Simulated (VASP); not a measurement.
# LaTl in VASP: a series of runs, part 3 of 3

VASP 6.6.1. Earlier steps stand in the parts before.

## (5) Electric field gradients, PBEsol (equal xy, yz and zx shear strains of +2 %)

INCAR

```
  ALGO = Normal
  EDIFF = 1E-8
  ENCUT = 520
  GGA = PS
  ISIF = 2
  ISMEAR = -1
  LASPH = T
  LCHARG = F
  LEFG = T
  LREAL = F
  LWAVE = F
  NBANDS = 19
  NELM = 80
  PREC = Accurate
  SIGMA = 0.05
```

KPOINTS

```
k-points
0
Gamma
  10 10 10
```

POSCAR

```
LaTl
1.0
    3.9360000000      0.0393600000      0.0393600000
    0.0393600000      3.9360000000      0.0393600000
    0.0393600000      0.0393600000      3.9360000000
La Tl
1 1
Direct
    0.0000000000      0.0000000000      0.0000000000
    0.5000000000      0.5000000000      0.5000000000
```

Potentials or basis: VASP PAW PBE potentials, release 64 (La, Tl_d).

Launch:

```sh
$ cat potpaw_PBE.64/La/POTCAR potpaw_PBE.64/Tl_d/POTCAR > POTCAR
$ mpirun -np 1 vasp_std > vasp.out
```

OUTCAR:

```text
EDIFF = 1E-8
   ENCUT = 520
   GGA = PS
   ISIF = 2
   ISMEAR = -1
   LASPH = T
   LREAL = F
   NELM = 80
   PREC = Accurate

 ion  position               nearest neighbor table
   1  0.000  0.000  0.000-   2 3.39   2 3.39   2 3.39   2 3.39   2 3.39   2 3.39   2 3.48   2 3.48

   2  0.500  0.500  0.500-   1 3.39   1 3.39   1 3.39   1 3.39   1 3.39   1 3.39   1 3.48   1 3.48

  LATTYP: Found a trigonal (rhomboedric) cell.
 ALAT       =     3.9363935803
 COS(alpha) =     0.0200959808

  Lattice vectors:

 A1 = (   3.9360000000,   0.0393600000,   0.0393600000)
 A2 = (   0.0393600000,   3.9360000000,   0.0393600000)
 A3 = (   0.0393600000,   0.0393600000,   3.9360000000)

Analysis of symmetry for initial positions (statically):
=====================================================================
 Subroutine PRICEL returns:
 Original cell was already a primitive cell.

 Routine SETGRP: Setting up the symmetry group for a
 trigonal (rhombohedral) supercell.

 Subroutine GETGRP returns: Found 12 space group operations
 (whereof 12 operations were pure point group operations)
 out of a pool of 12 trial point group operations.

The static configuration has the point symmetry D_3d.

Analysis of symmetry for dynamics (positions and initial velocities):
=====================================================================
 Subroutine PRICEL returns:
 Original cell was already a primitive cell.

 Routine SETGRP: Setting up the symmetry group for a
 trigonal (rhombohedral) supercell.

 Subroutine GETGRP returns: Found 12 space group operations
 (whereof 12 operations were pure point group operations)
 out of a pool of 12 trial point group operations.
[... 158 lines left out ...]
      1     -25.0055      2.00000
      2      -8.4983      2.00000
      3      -8.4983      2.00000
      4      -8.4675      2.00000
      5      -3.4417      2.00000
      6      -3.4417      2.00000
[... 505 lines left out ...]
      6      -3.3611      2.00000
[... 11 lines left out ...]
     18       9.9278      0.00000
     19       9.9381      0.00000

 [... further k-points ...]

------------------------ aborting loop because EDIFF is reached ----------------------------------------

  FORCE on cell =-STRESS in cart. coord.  units (eV):
  Direction    XX          YY          ZZ          XY          YZ          ZX
  --------------------------------------------------------------------------------------
  -------------------------------------------------------------------------------------
  Total       -0.2620511     -0.2620511     -0.2620511     -0.1909270     -0.1909270     -0.1909270
  in kB       -6.8874873     -6.8874873     -6.8874873     -5.0181317     -5.0181317     -5.0181317
  external PRESSURE =      -6.8874873 kB  Pullay stress =       0.0000000 kB

 VOLUME and BASIS-vectors are now :
 -----------------------------------------------------------------------------
  energy-cutoff  :      520.00
  volume of cell :       60.96
      direct lattice vectors                 reciprocal lattice vectors
     3.936000000  0.039360000  0.039360000     0.254115361 -0.002515994 -0.002515994
     0.039360000  3.936000000  0.039360000    -0.002515994  0.254115361 -0.002515994
     0.039360000  0.039360000  3.936000000    -0.002515994 -0.002515994  0.254115361

 POSITION                                       TOTAL-FORCE (eV/Angst)
 -----------------------------------------------------------------------------------
      0.00000      0.00000      0.00000         0.000000     -0.000000      0.000000
      2.00736      2.00736      2.00736        -0.000000      0.000000      0.000000
 -----------------------------------------------------------------------------------
    total drift:                                0.000000      0.000000      0.000000

  FREE ENERGIE OF THE ION-ELECTRON SYSTEM (eV)
  ---------------------------------------------------
  free  energy   TOTEN  =        -8.9056422711 eV

  energy  without entropy=       -8.8928157236  energy(sigma->0) =       -8.89922900

 Electric field gradients (V/A^2)
---------------------------------------------------------------------
 ion       V_xx      V_yy      V_zz      V_xy      V_xz      V_yz
---------------------------------------------------------------------
   1       0.000    -0.000    -0.000     4.476     4.476     4.476
   2      -0.000    -0.000    -0.000     6.319     6.319     6.319
---------------------------------------------------------------------

 Electric field gradients after diagonalization (V/A^2)
 (convention: |V_zz| > |V_xx| > |V_yy|)
----------------------------------------------------------------------
 ion       V_xx      V_yy      V_zz     asymmetry (V_yy - V_xx)/ V_zz
----------------------------------------------------------------------
   1      -4.476    -4.476     8.952       0.000
   2      -6.319    -6.319    12.638       0.000
----------------------------------------------------------------------

           NMR quadrupolar parameters

 Cq : quadrupolar parameter    Cq=e*Q*V_zz/h
 eta: asymmetry parameters     (V_yy - V_xx)/ V_zz
 Q  : nuclear electric quadrupole moment in mb (millibarn)
----------------------------------------------------------------------
 ion       Cq(MHz)       eta       Q (mb)
----------------------------------------------------------------------
   1       0.022       0.000       1.000
   2       0.031       0.000       1.000
----------------------------------------------------------------------
```

OSZICAR:

```text
N       E                     dE             d eps       ncg     rms          rms(c)
DAV:   1     0.220057004419E+03    0.22006E+03   -0.98924E+03  4592   0.177E+03
DAV:   2     0.147054065551E+02   -0.20535E+03   -0.18811E+03  5727   0.276E+02
DAV:   3    -0.769334744107E+01   -0.22399E+02   -0.21081E+02  5738   0.134E+02
[... 11 lines left out ...]
DAV:  15    -0.890564234339E+01   -0.11233E-06   -0.33360E-06  6904   0.907E-03    0.977E-04
DAV:  16    -0.890564233862E+01    0.47626E-08   -0.14905E-07  6348   0.204E-03    0.108E-03
DAV:  17    -0.890564228505E+01    0.53573E-07   -0.15938E-07  7060   0.231E-03    0.211E-04
DAV:  18    -0.890564227443E+01    0.10623E-07   -0.79573E-09  4213   0.568E-04    0.583E-05
DAV:  19    -0.890564227107E+01    0.33588E-08   -0.13257E-09  3149   0.313E-04
   1 F= -.89056423E+01 E0= -.88992290E+01  d E =-.128265E-01
```

stdout:

```text
POSCAR found type information on POSCAR LaTl
 POSCAR found :  2 types and       2 ions
 scaLAPACK will be used
 -----------------------------------------------------------------------------
|                                                                             |
|                                                                             |
|     You enforced a specific xc type in the INCAR file but a different       |
|     I HOPE YOU KNOW WHAT YOU ARE DOING!                                     |
|                                                                             |
 -----------------------------------------------------------------------------

 LDA part: xc-table for (Slater+PW92), standard interpolation
 POSCAR, INCAR and KPOINTS ok, starting setup
 FFT: planning ... GRIDC
 FFT: planning ... GRID_SOFT
 FFT: planning ... GRID
 WAVECAR not read
 entering main loop
ion   1

ion   2
```

Run time: 90 s. Hardware: 1 thread of AMD EPYC 9R45 (Zen 5), shared host; peak memory 0.27 GiB.

What came out:

```
Free energy                             : -8.9056 eV
Pressure                                : -0.7 GPa
Band gap on the k mesh                  : zero (bands 12 and 13 overlap by 2.57 eV)
Largest electric field gradient by atom : La +9.0; Tl +12.6 V/Å²
```

Levels at points of the mesh, in eV from the Fermi level:
| k point | band 9 | band 10 | band 11 | band 12 | band 13 | band 14 | band 15 | band 16 |
| --- | --- | --- | --- | --- | --- | --- | --- | --- |
| (0.00, 0.00, 0.00) | -11.19 | -8.00 | -0.27 | -0.27 | 1.47 | 1.49 | 1.49 | 1.78 |
| (0.50, 0.00, 0.00) | -11.13 | -6.05 | -3.12 | -0.07 | 0.51 | 0.65 | 1.61 | 1.72 |
| (0.50, 0.50, 0.00) | -11.03 | -6.31 | -0.48 | -0.36 | 0.23 | 1.53 | 1.73 | 1.74 |
| (0.50, 0.50, 0.50) | -11.02 | -4.71 | -2.48 | -2.41 | -2.41 | 1.80 | 1.80 | 1.82 |

Electric field gradients, principal values (V/Å²):
```csv
atom,least,middle,greatest (by size)
1 La,-4.476,-4.476,8.952
2 Tl,-6.319,-6.319,12.638
```

Caveat: the cell differs from its parent crystal (equal xy, yz and zx shear strains of +2 %); without QUAD_EFG the Cq values of the log hold for a quadrupole moment of 1 mb, not for the nuclei; the PAW data sets were made with another functional, which shifts forces and pressure a little; spin-orbit coupling is left out, which moves the levels of the heavy elements.

## (6) Electric field gradients, PBEsol (equal xx and yy strain of +1 %)

INCAR

```
ALGO     = Normal         # electronic algorithm
EDIFF    = 1E-8           # SCF threshold, eV
ENCUT    = 520            # plane-wave cutoff, eV
GGA      = PS             # functional
ISIF     = 2              # what is computed and relaxed
ISMEAR   = -1             # smearing method
LASPH    = True           # aspherical terms in the spheres
LCHARG   = False          # write CHGCAR
LEFG     = True         
LREAL    = False          # projectors in reciprocal space
LWAVE    = False          # write WAVECAR
NBANDS   = 19             # bands
NELM     = 100            # most SCF steps
PREC     = Accurate       # precision mode
SIGMA    = 0.05           # smearing width, eV
```

KPOINTS is that of step 5.

POSCAR

```
LaTl
1.0
    3.9753600000      0.0000000000      0.0000000000
    0.0000000000      3.9753600000      0.0000000000
    0.0000000000      0.0000000000      3.9360000000
La Tl
1 1
Direct
    0.0000000000      0.0000000000      0.0000000000
    0.5000000000      0.5000000000      0.5000000000
```

Potentials or basis: VASP PAW PBE potentials, release 64 (La, Tl_d).

Launch:

```sh
$ cat potpaw_PBE.64/La/POTCAR potpaw_PBE.64/Tl_d/POTCAR > POTCAR
$ mpirun -np 1 vasp_std > vasp.out
```

OUTCAR:

```text
EDIFF = 1E-8
   ENCUT = 520
   GGA = PS
   ISIF = 2
   ISMEAR = -1
   LASPH = True
   LREAL = False
   NELM = 100
   PREC = Accurate

 ion  position               nearest neighbor table
   1  0.000  0.000  0.000-   2 3.43   2 3.43   2 3.43   2 3.43   2 3.43   2 3.43   2 3.43   2 3.43

   2  0.500  0.500  0.500-   1 3.43   1 3.43   1 3.43   1 3.43   1 3.43   1 3.43   1 3.43   1 3.43

  LATTYP: Found a simple tetragonal cell.
 ALAT       =     3.9753600000
 C/A-ratio  =     0.9900990099

  Lattice vectors:

 A1 = (   3.9753600000,   0.0000000000,   0.0000000000)
 A2 = (   0.0000000000,   3.9753600000,   0.0000000000)
 A3 = (   0.0000000000,   0.0000000000,   3.9360000000)

Analysis of symmetry for initial positions (statically):
=====================================================================
 Subroutine PRICEL returns:
 Original cell was already a primitive cell.

 Routine SETGRP: Setting up the symmetry group for a
 simple tetragonal supercell.

 Subroutine GETGRP returns: Found 16 space group operations
 (whereof 16 operations were pure point group operations)
 out of a pool of 16 trial point group operations.

The static configuration has the point symmetry D_4h.

Analysis of symmetry for dynamics (positions and initial velocities):
=====================================================================
 Subroutine PRICEL returns:
 Original cell was already a primitive cell.

 Routine SETGRP: Setting up the symmetry group for a
 simple tetragonal supercell.

 Subroutine GETGRP returns: Found 16 space group operations
 (whereof 16 operations were pure point group operations)
[... 158 lines left out ...]
  band No.  band energies     occupation
      1     -25.2651      2.00000
      2      -8.7576      2.00000
      3      -8.7576      2.00000
      4      -8.7353      2.00000
      5      -3.6167      2.00000
      6      -3.6111      2.00000
[... 505 lines left out ...]
      6      -3.5322      2.00000
[... 11 lines left out ...]
     18       9.4683      0.00000
     19       9.6163      0.00000

 [... further k-points ...]

------------------------ aborting loop because EDIFF is reached ----------------------------------------

  FORCE on cell =-STRESS in cart. coord.  units (eV):
  Direction    XX          YY          ZZ          XY          YZ          ZX
  --------------------------------------------------------------------------------------
  -------------------------------------------------------------------------------------
  Total       -0.6908091     -0.6908091     -0.6206707      0.0000000     -0.0000000      0.0000000
  in kB      -17.7934688    -17.7934688    -15.9868826      0.0000000     -0.0000000      0.0000000
  external PRESSURE =     -17.1912734 kB  Pullay stress =       0.0000000 kB

 VOLUME and BASIS-vectors are now :
 -----------------------------------------------------------------------------
  energy-cutoff  :      520.00
  volume of cell :       62.20
      direct lattice vectors                 reciprocal lattice vectors
     3.975360000  0.000000000  0.000000000     0.251549545  0.000000000  0.000000000
     0.000000000  3.975360000  0.000000000     0.000000000  0.251549545  0.000000000
     0.000000000  0.000000000  3.936000000     0.000000000  0.000000000  0.254065041

 POSITION                                       TOTAL-FORCE (eV/Angst)
 -----------------------------------------------------------------------------------
      0.00000      0.00000      0.00000         0.000000      0.000000      0.000000
      1.98768      1.98768      1.96800         0.000000      0.000000      0.000000
 -----------------------------------------------------------------------------------
    total drift:                                0.000000      0.000000      0.000000

  FREE ENERGIE OF THE ION-ELECTRON SYSTEM (eV)
  ---------------------------------------------------
  free  energy   TOTEN  =        -8.9022427990 eV

  energy  without entropy=       -8.8896667627  energy(sigma->0) =       -8.89595478

 Electric field gradients (V/A^2)
---------------------------------------------------------------------
 ion       V_xx      V_yy      V_zz      V_xy      V_xz      V_yz
---------------------------------------------------------------------
   1      -1.819    -1.819     3.637    -0.000    -0.000    -0.000
   2      -2.729    -2.729     5.458    -0.000     0.000     0.000
---------------------------------------------------------------------

 Electric field gradients after diagonalization (V/A^2)
 (convention: |V_zz| > |V_xx| > |V_yy|)
----------------------------------------------------------------------
 ion       V_xx      V_yy      V_zz     asymmetry (V_yy - V_xx)/ V_zz
----------------------------------------------------------------------
   1      -1.819    -1.819     3.637       0.000
   2      -2.729    -2.729     5.458       0.000
----------------------------------------------------------------------

           NMR quadrupolar parameters

 Cq : quadrupolar parameter    Cq=e*Q*V_zz/h
 eta: asymmetry parameters     (V_yy - V_xx)/ V_zz
 Q  : nuclear electric quadrupole moment in mb (millibarn)
----------------------------------------------------------------------
 ion       Cq(MHz)       eta       Q (mb)
----------------------------------------------------------------------
   1       0.009       0.000       1.000
   2       0.013       0.000       1.000
----------------------------------------------------------------------
```

OSZICAR:

```text
N       E                     dE             d eps       ncg     rms          rms(c)
DAV:   1     0.218488498645E+03    0.21849E+03   -0.98942E+03  4972   0.176E+03
DAV:   2     0.147411453363E+02   -0.20375E+03   -0.18642E+03  6222   0.273E+02
DAV:   3    -0.756189767252E+01   -0.22303E+02   -0.20944E+02  6190   0.129E+02
[... 11 lines left out ...]
DAV:  15    -0.890224287065E+01   -0.17611E-06   -0.45666E-06  7770   0.105E-02    0.982E-04
DAV:  16    -0.890224287010E+01    0.54979E-09   -0.19159E-07  6883   0.210E-03    0.110E-03
DAV:  17    -0.890224281430E+01    0.55803E-07   -0.15500E-07  7817   0.223E-03    0.249E-04
DAV:  18    -0.890224280165E+01    0.12653E-07   -0.73725E-09  4432   0.561E-04    0.726E-05
DAV:  19    -0.890224279901E+01    0.26321E-08   -0.13312E-09  3557   0.290E-04
   1 F= -.89022428E+01 E0= -.88959548E+01  d E =-.125760E-01
```

It took 98 s on 1 thread of AMD EPYC 9R45 (Zen 5), shared host; peak memory 0.29 GiB.

Results:

```yaml
Free_energy: -8.9022 eV
Pressure: -1.7 GPa
Band_gap_on_the_k_mesh: zero (bands 12 and 13 overlap by 2.51 eV)
Largest_electric_field_gradient_by_atom: La +3.6; Tl +5.5 V/Å²
```

Stress tensor (GPa, compression positive):
```
-1.78  0.00  0.00
 0.00 -1.78  0.00
 0.00  0.00 -1.60
```

Electric field gradients, principal values (V/Å²):
```
atom   least  middle  greatest (by size)
1 La  -1.819  -1.819               3.637
2 Tl  -2.729  -2.729               5.458
```

Caveat: the cell differs from its parent crystal (equal xx and yy strain of +1 %); without QUAD_EFG the Cq values of the log hold for a quadrupole moment of 1 mb, not for the nuclei; the PAW data sets were made with another functional, which shifts forces and pressure a little; spin-orbit coupling is left out, which moves the levels of the heavy elements.

## (7) Overview

| cell | gap on the mesh (eV) | pressure (GPa) |
| --- | --- | --- |
| a = 3.936 Å, angles 91.1°, 2 atoms | none | -0.7 |
| a = 3.936 Å, angles 90.6°, 2 atoms | none | -0.7 |
| a = 3.936 Å, angles 89.4°, 2 atoms | none | -0.7 |
| a = 3.936 Å, angles 88.8°, 2 atoms | none | -0.7 |
| a = 3.975, b = 3.975, c = 3.936 Å, 2 atoms | none | -1.7 |

Alike in all rows: task electric field gradients; level PBEsol; potentials or basis VASP PAW PBE potentials, release 64 (La, Tl_d); no spin polarisation; k mesh 10 × 10 × 10; cutoff (eV) 520; smearing fermi-dirac 0.05 eV.

Caveats: the PAW data sets were made with another functional, which shifts forces and pressure a little; spin-orbit coupling is left out, which moves the levels of the heavy elements.

Total energies depend on the potentials used, so only differences within one code and one set of settings carry meaning.
